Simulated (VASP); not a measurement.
# Relaxed cell of P2W: a test of cutoff and mesh

Aim: test the relaxed volume of P2W against cutoff and mesh. The starting structure is a measured crystal structure from the Crystallography Open Database. The first relaxation on each setting starts from this cell expanded by 3 % in volume.

Program: VASP 6.6.1. Level of theory: Kohn-Sham DFT with plane waves and PAW; PBEsol. Results are calculated unless marked as measured.

**1. Set-up**

Symmetry: Cmc2_1, No. 36, orthorhombic system. Conventional cell: a = 3.165 Å, b = 11.160 Å, c = 4.973 Å, α = 90.00°, β = 90.00°, γ = 90.00°. Nearest to W lie 7 P at 2.48 to 2.49 Å. Nearest to P lie 1 P at 2.15 Å and 3 W at 2.49 Å. P has 1 P at 2.15 Å and 4 W at 2.48 to 2.49 Å nearest. Farther neighbours are not listed.

**2. Reference relaxation**

This run starts from the cell of an earlier relaxation, which isn't shown; the restart sets up the plane waves anew.

File INCAR:

```
SYSTEM = P2W
PREC = Accurate
ENCUT = 450
EDIFF = 1E-06
NELM = 100
ISMEAR = 0
SIGMA = 0.05
LREAL = .FALSE.
ALGO = Normal
GGA = PS
NBANDS = 22
LASPH = .TRUE.
LORBIT = 11
LWAVE = .FALSE.
LCHARG = .FALSE.
KPAR = 8
IBRION = 2
NSW = 50
ISIF = 3
EDIFFG = -0.006
```

File POSCAR:

```
P2W
1.0
    3.1462286768      0.0000000000      0.0000000000
    0.0000000000      0.0000000000      4.9485622448
    1.5731143384     -5.5711029319      0.0000000000
W P
2 4
Direct
    0.9066875572      0.5004374070      0.1866248856
    0.0933124428      0.0004374070      0.8133751144
    0.7031238420      0.2994861434      0.5937523161
    0.2968761580      0.7994861434      0.4062476839
    0.5702082294      0.6170764496      0.8595835412
    0.4297917706      0.1170764496      0.1404164588
```

File KPOINTS:

```
Automatic mesh
0
Gamma
10 6 10
0 0 0
```

The projector-augmented-wave data sets are W and P (PBE family, release 64).

On the command line:

```bash
$ mpirun -np 8 vasp_std
```

The log of the run:

```text
[banner, memory and clock lines left out]
running    8 mpi-ranks, on    1 nodes
 distrk:  each k-point on    1 cores,    8 groups
 distr:  one band on    1 cores,    1 groups

 POSCAR found type information on POSCAR W P
 POSCAR found :  2 types and       6 ions
|                                                                             |
|           W    W    AA    RRRRR   N    N  II  N    N   GGGG   !!!           |
|           W    W   A  A   R    R  NN   N  II  NN   N  G    G  !!!           |
|           W    W  A    A  R    R  N N  N  II  N N  N  G       !!!           |
|           W WW W  AAAAAA  RRRRR   N  N N  II  N  N N  G  GGG   !            |
|           WW  WW  A    A  R   R   N   NN  II  N   NN  G    G                |
|           W    W  A    A  R    R  N    N  II  N    N   GGGG   !!!           |
|                                                                             |
|     For optimal performance we recommend to set                             |
|       NCORE = 2 up to number-of-cores-per-socket                            |
|     NCORE specifies how many cores store one orbital (NPAR=cpu/NCORE).      |
|     This setting can greatly improve the performance of VASP for DFT.       |
|     The default, NCORE=1 might be grossly inefficient on modern             |
|     multi-core architectures or massively parallel machines. Do your        |
|     Unfortunately you need to use the default for GW and RPA                |
|     calculations (for HF NCORE is supported but not extensively tested      |
|     yet).                                                                   |
|                                                                             |

|                                                                             |
|               ----> ADVICE to this user running VASP <----                  |
|                                                                             |
|     You enforced a specific xc type in the INCAR file but a different       |
|     [... a line on the potential file left out ...]
|     I HOPE YOU KNOW WHAT YOU ARE DOING!                                     |
|                                                                             |

 LDA part: xc-table for (Slater+PW92), standard interpolation
 POSCAR, INCAR and KPOINTS ok, starting setup
 FFT: planning ... GRIDC
 FFT: planning ... GRID_SOFT
 FFT: planning ... GRID
 WAVECAR not read
 entering main loop
       N       E                     dE             d eps       ncg     rms          rms(c)
DAV:   1     0.101304565508E+03    0.10130E+03   -0.12833E+04  5456   0.115E+03
DAV:   2    -0.463450458647E+02   -0.14765E+03   -0.13876E+03  7050   0.249E+02
DAV:   3    -0.553401806127E+02   -0.89951E+01   -0.86782E+01  7560   0.545E+01
DAV:   4    -0.555395526994E+02   -0.19937E+00   -0.19760E+00  7294   0.871E+00
DAV:   5    -0.555443913704E+02   -0.48387E-02   -0.48317E-02  7522   0.121E+00    0.380E+01
DAV:   6    -0.539928907879E+02    0.15515E+01   -0.67644E+00  8388   0.129E+01    0.160E+01
DAV:   7    -0.537498296014E+02    0.24306E+00   -0.12304E+00  7344   0.666E+00    0.914E+00
DAV:   8    -0.536751821223E+02    0.74647E-01   -0.21932E-01  7726   0.301E+00    0.673E-01
DAV:   9    -0.536744583558E+02    0.72377E-03   -0.17249E-02  7168   0.755E-01    0.489E-01
DAV:  10    -0.536742662297E+02    0.19213E-03   -0.15755E-03  7000   0.235E-01    0.235E-01
DAV:  11    -0.536742203380E+02    0.45892E-04   -0.35756E-04  7346   0.109E-01    0.661E-02
DAV:  12    -0.536742243730E+02   -0.40350E-05   -0.63688E-05  6900   0.533E-02    0.184E-02
DAV:  13    -0.536742226532E+02    0.17198E-05   -0.48504E-06  6760   0.129E-02    0.917E-03
DAV:  14    -0.536742220167E+02    0.63649E-06   -0.14800E-06  4794   0.772E-03
   1 F= -.53674222E+02 E0= -.53673585E+02  d E =-.536742E+02
 curvature:   0.00 expect dE= 0.000E+00 dE for cont linesearch  0.000E+00
 trial: gam= 0.00000 g(F)=  0.400E-05 g(S)=  0.131E-05 ort = 0.000E+00 (trialstep = 0.100E+01)
 search vector abs. value=  0.531E-05
 reached required accuracy - stopping structural energy minimisation
```

Elapsed: 26 s, on 8 MPI ranks of AMD EPYC 7R43, shared host; peak memory 2.2 GiB; 3.3 min of CPU time.

Lines that name or quote the potential files are left out of all logs, and their timing lines are given in words.

OUTCAR, selected parts (step 2):

```text
ion  position               nearest neighbor table
   1  0.907  0.500  0.187-   5 2.48   5 2.48   3 2.48   6 2.48   6 2.48   4 2.48   4 2.48   2 3.23
                             2 3.23
   2  0.093  0.000  0.813-   6 2.48   6 2.48   4 2.48   5 2.48   5 2.48   3 2.48   3 2.48   1 3.23
                             1 3.23
   3  0.703  0.299  0.594-   5 2.16   1 2.48   2 2.48   2 2.48
   4  0.297  0.799  0.406-   6 2.16   2 2.48   1 2.48   1 2.48
   5  0.570  0.617  0.860-   3 2.16   1 2.48   1 2.48   2 2.48   2 2.48   6 2.93   6 2.93
   6  0.430  0.117  0.140-   4 2.16   2 2.48   2 2.48   1 2.48   1 2.48   5 2.93   5 2.93

  LATTYP: Found a base centered orthorhombic cell.
 ALAT       =     3.1462286768
 B/A-ratio  =     3.5414481935
 C/A-ratio  =     1.5728552350

 Subroutine GETGRP returns: Found  4 space group operations
 (whereof  2 operations were pure point group operations)

The static configuration has the point symmetry C_1h.
 The point group associated with its full space group is C_2v.

 Found    124 irreducible k-points:

   k-points           NKPTS =    124   k-points in BZ     NKDIM =    124   number of bands    NBANDS=     22

   dimension x,y,z NGX =    24 NGY =   36 NGZ =   40
   dimension x,y,z NGXF=    48 NGYF=   72 NGZF=   80

   ENCUT  =  450.0 eV  33.07 Ry    5.75 a.u.   5.44  8.56 10.01*2*pi/ulx,y,z

   NELECT =      32.0000    total number of electrons

 k-points in reciprocal lattice and weights: Automatic mesh
   0.00000000  0.00000000  0.00000000       0.002
   0.10000000  0.00000000  0.00000000       0.007
   0.20000000  0.00000000  0.00000000       0.007
   0.30000000  0.00000000  0.00000000       0.007
   0.40000000  0.00000000  0.00000000       0.007
   0.50000000  0.00000000  0.00000000       0.003
   0.00000000  0.16666667  0.00000000       0.003
   0.10000000  0.16666667  0.00000000       0.013
   0.20000000  0.16666667  0.00000000       0.013
[...]
0.00000000  0.33333333  0.50000000       0.003
   0.00000000  0.50000000  0.50000000       0.002

 average (electrostatic) potential at core
       1 -36.0334       2 -36.0334       3 -79.6670       4 -79.6670       5 -79.9535
       6 -79.9535

 E-fermi :   9.2840

 k-point     1 :       0.0000    0.0000    0.0000
  band No.  band energies     occupation
    ...
     12       6.7651      2.00000
     13       7.1411      2.00000
     14       7.7466      2.00000
     15       8.0177      2.00000
     16       8.3973      2.00000
     17       9.5867      0.00000
     18      10.6353      0.00000
     19      10.6495      0.00000
     20      11.3184      0.00000
     21      12.1693      0.00000
    ...

 k-point     2 :       0.1000    0.0000    0.0000
  band No.  band energies     occupation
    ...
     12       6.7010      2.00000
     13       7.0063      2.00000
     14       7.6718      2.00000
     15       8.1905      2.00000
     16       8.6439      2.00000
     17       9.9661      0.00000
     18      10.3982      0.00000
     19      11.0005      0.00000
     20      11.4130      0.00000
     21      12.0710      0.00000
    ...

 k-point     3 :       0.2000    0.0000    0.0000
  band No.  band energies     occupation
    ...
     12       6.4138      2.00000
     13       6.7036      2.00000
     14       7.2736      2.00000
     15       8.3396      2.00000
     16       9.0816      2.00000
     17      10.0901      0.00000
     18      10.3062      0.00000
     19      11.4120      0.00000
     20      11.6964      0.00000
     21      12.3699      0.00000
    ...

  Total        0.0093367     -0.0086355      0.0011107      0.0000000      0.0000000      0.0000000
  in kB        0.1724621     -0.1595106      0.0205159      0.0000000      0.0000000      0.0000000
  external PRESSURE =       0.0111558 kB  Pullay stress =       0.0000000 kB

  energy-cutoff  :      450.00
  volume of cell :       86.74
      direct lattice vectors                 reciprocal lattice vectors
     3.146228677  0.000000000  0.000000000     0.317840851  0.089748835  0.000000000
     0.000000000  0.000000000  4.948562245     0.000000000  0.000000000  0.202078897
     1.573114338 -5.571102932  0.000000000     0.000000000 -0.179497671  0.000000000

 POSITION                                       TOTAL-FORCE (eV/Angst)
 -----------------------------------------------------------------------------------
      3.14623     -1.03971      2.47645         0.000000     -0.001487     -0.000369
      1.57311     -4.53140      0.00216        -0.000000      0.001487     -0.000369
      3.14623     -3.30786      1.48203         0.000000      0.000391     -0.003552
      1.57311     -2.26325      3.95631         0.000000     -0.000391     -0.003552
      3.14623     -4.78883      3.05364         0.000000      0.003313      0.003921
      1.57311     -0.78227      0.57936        -0.000000     -0.003313      0.003921
 -----------------------------------------------------------------------------------
    total drift:                               -0.000000      0.000000      0.000655

  FREE ENERGIE OF THE ION-ELECTRON SYSTEM (eV)
  ---------------------------------------------------
  free  energy   TOTEN  =       -53.6742220167 eV

  energy  without entropy=      -53.6729484040  energy(sigma->0) =      -53.67358521

 reached required accuracy - stopping structural energy minimisation

 total charge
# of ion       s       p       d       tot
------------------------------------------
    1        0.562   0.686   4.469   5.717
    2        0.562   0.686   4.469   5.717
    3        1.030   1.454   0.000   2.484
    4        1.030   1.454   0.000   2.484
    5        1.022   1.464   0.000   2.486
    6        1.022   1.464   0.000   2.486
--------------------------------------------------
tot          5.228   7.209   8.938  21.375

[... 3 further parts left out ...]
```

The PAW data sets were made with PBE, which is usual practice but a small mismatch for other functionals. The data set W keeps the semicore shell frozen, which is cheaper and a little less accurate. The run keeps the 4 symmetry operations of its start, so it cannot find a distortion of lower symmetry.

The reference relaxation ends at 14.456 Å³ an atom.

**3. Relaxation with a cutoff of 260 eV**

Against step 2 the input has ENCUT = 260. This run starts from the cell of an earlier relaxation, which isn't shown; the restart sets up the plane waves anew.

Edit INCAR of step 2 so:

```diff
@@ -2,3 +2,3 @@
 PREC = Accurate
-ENCUT = 450
+ENCUT = 260
 EDIFF = 1E-06
```

File POSCAR:

```
P2W
1.0
    3.1422697333      0.0000000000      0.0000000000
    0.0000000000      0.0000000000      4.9433351340
    1.5711348667     -5.5656278357      0.0000000000
W P
2 4
Direct
    0.9066976267      0.5004719896      0.1866047466
    0.0933023733      0.0004719896      0.8133952534
    0.7032540659      0.2993624974      0.5934918681
    0.2967459341      0.7993624974      0.4065081319
    0.5702477257      0.6171655130      0.8595045486
    0.4297522743      0.1171655130      0.1404954514
```

KPOINTS is that of step 2.

On the command line:

```bash
$ mpirun -np 8 vasp_std
```

The log of the run:

```text
[banner, memory and clock lines left out]
running    8 mpi-ranks, on    1 nodes
[...]
[... a notice as in an earlier step ...]

 [... a notice as in an earlier step ...]

 LDA part: xc-table for (Slater+PW92), standard interpolation
 POSCAR, INCAR and KPOINTS ok, starting setup
[...]
entering main loop
       N       E                     dE             d eps       ncg     rms          rms(c)
DAV:   1     0.528274429283E+02    0.52827E+02   -0.90719E+03  5456   0.730E+02
DAV:   2    -0.506679599170E+02   -0.10350E+03   -0.97814E+02  7394   0.172E+02
DAV:   3    -0.553540479068E+02   -0.46861E+01   -0.45573E+01  7280   0.363E+01
DAV:   4    -0.554409023199E+02   -0.86854E-01   -0.86418E-01  7336   0.523E+00
[...]
DAV:  12    -0.535803698952E+02   -0.25884E-05   -0.71747E-05  6838   0.526E-02    0.198E-02
DAV:  13    -0.535803679970E+02    0.18982E-05   -0.36847E-06  6454   0.113E-02    0.106E-02
DAV:  14    -0.535803675334E+02    0.46365E-06   -0.11132E-06  4460   0.596E-03
   1 F= -.53580368E+02 E0= -.53579741E+02  d E =-.535804E+02
[...]
reached required accuracy - stopping structural energy minimisation
```

Wall time 14 s (8 MPI ranks); peak memory 1.4 GiB; 1.7 min of CPU time.

OUTCAR, selected parts (step 3):

```text
  Total       -0.0051927     -0.0186038     -0.0192503      0.0000000      0.0000000      0.0000000
  in kB       -0.0962337     -0.3447742     -0.3567552      0.0000000      0.0000000      0.0000000
  external PRESSURE =      -0.2659210 kB  Pullay stress =       0.0000000 kB

 POSITION                                       TOTAL-FORCE (eV/Angst)
 -----------------------------------------------------------------------------------
      3.14227     -1.03857      2.47400        -0.000000      0.002569      0.001145
      1.57113     -4.52706      0.00233         0.000000     -0.002569      0.001145
      3.14227     -3.30315      1.47985        -0.000000      0.001548     -0.004827
      1.57113     -2.26247      3.95152         0.000000     -0.001548     -0.004827
      3.14227     -4.78368      3.05086        -0.000000      0.002525      0.003682
      1.57113     -0.78195      0.57919         0.000000     -0.002525      0.003682
 -----------------------------------------------------------------------------------
    total drift:                                0.000001     -0.000003      0.001001

  FREE ENERGIE OF THE ION-ELECTRON SYSTEM (eV)
  ---------------------------------------------------
  free  energy   TOTEN  =       -53.5803675334 eV

  energy  without entropy=      -53.5791153141  energy(sigma->0) =      -53.57974142

[... 2 parts as in an earlier step ...]

[... 2 further parts left out ...]
[key lines of the parts left out:]
E-fermi :   9.3342
```

With a cutoff of 260 eV the cell ends at 14.409 Å³ an atom, -0.33 % from the reference.

**4. Relaxation with a 5×3×5 mesh**

Against step 2 the input has a 5×3×5 mesh. This run starts from the cell of an earlier relaxation, which isn't shown; the restart sets up the plane waves anew.

Edit INCAR of step 3 so:

```diff
@@ -2,3 +2,3 @@
 PREC = Accurate
-ENCUT = 260
+ENCUT = 450
 EDIFF = 1E-06
```

File POSCAR:

```
P2W
1.0
    3.1566193673      0.0000000000      0.0000000000
    0.0000000000      0.0000000000      4.9168139622
    1.5783096836     -5.5814746165      0.0000000000
W P
2 4
Direct
    0.9066992328      0.5012802513      0.1866015345
    0.0933007672      0.0012802513      0.8133984655
    0.7037906709      0.2990358505      0.5924186583
    0.2962093291      0.7990358505      0.4075813417
    0.5703140351      0.6166838981      0.8593719299
    0.4296859649      0.1166838981      0.1406280701
```

File KPOINTS:

```
Automatic mesh
0
Gamma
5 3 5
0 0 0
```

On the command line:

```bash
$ mpirun -np 8 vasp_std
```

The log of the run:

```text
[... set-up lines as in an earlier step ...]
 entering main loop
       N       E                     dE             d eps       ncg     rms          rms(c)
DAV:   1     0.101972441184E+03    0.10197E+03   -0.12981E+04   792   0.116E+03
DAV:   2    -0.470640889626E+02   -0.14904E+03   -0.14054E+03  1046   0.249E+02
DAV:   3    -0.553275564212E+02   -0.82635E+01   -0.79953E+01  1088   0.529E+01
DAV:   4    -0.555055928511E+02   -0.17804E+00   -0.17647E+00  1084   0.843E+00
[...]
DAV:  12    -0.536649168323E+02   -0.47542E-05   -0.57059E-05  1014   0.494E-02    0.187E-02
DAV:  13    -0.536649149301E+02    0.19022E-05   -0.42198E-06   962   0.121E-02    0.873E-03
DAV:  14    -0.536649143587E+02    0.57138E-06   -0.12488E-06   666   0.710E-03
   1 F= -.53664914E+02 E0= -.53664001E+02  d E =-.536649E+02
[...]
reached required accuracy - stopping structural energy minimisation
```

Elapsed: 7.8 s, on 8 MPI ranks; peak memory 1.3 GiB; 57 s of CPU time.

OUTCAR, selected parts (step 4):

```text
  Total        0.0047517     -0.0061566      0.0048389     -0.0000000      0.0000000      0.0000000
  in kB        0.0878835     -0.1138668      0.0894958     -0.0000000      0.0000000      0.0000000
  external PRESSURE =       0.0211709 kB  Pullay stress =       0.0000000 kB

 POSITION                                       TOTAL-FORCE (eV/Angst)
 -----------------------------------------------------------------------------------
      3.15662     -1.04151      2.46470         0.000000      0.000288      0.000509
      1.57831     -4.53996      0.00629        -0.000000     -0.000288      0.000509
      3.15662     -3.30657      1.47030         0.000000      0.000938     -0.002306
      1.57831     -2.27490      3.92871        -0.000000     -0.000938     -0.002306
      3.15662     -4.79656      3.03212         0.000000      0.003051      0.001798
      1.57831     -0.78491      0.57371        -0.000000     -0.003051      0.001798
 -----------------------------------------------------------------------------------
    total drift:                               -0.000000      0.000000      0.000398

  FREE ENERGIE OF THE ION-ELECTRON SYSTEM (eV)
  ---------------------------------------------------
  free  energy   TOTEN  =       -53.6649143587 eV

  energy  without entropy=      -53.6630867858  energy(sigma->0) =      -53.66400057

[... 1 part as in an earlier step ...]

[... 3 further parts left out ...]
[key lines of the parts left out:]
E-fermi :   9.4245
```

With a 5×3×5 mesh the cell ends at 14.438 Å³ an atom, -0.13 % from the reference, a by +0.3 %, b by +0.2 % and c by -0.6 %.

(Continued in part 2 of 2.)

[Lines on the potential files, build, host, timing and source positions are cut from VASP's logs without a mark.]

[Logs are printed without paths, hosts, clocks, repeated set-up lines and the standing remarks that a program may print on its own settings, such as how far it seeks lower states.]

[Hosts, paths, dates, database ids (printed as entryN), source tags and the programs' standing remarks are cut or masked in the printed files.]
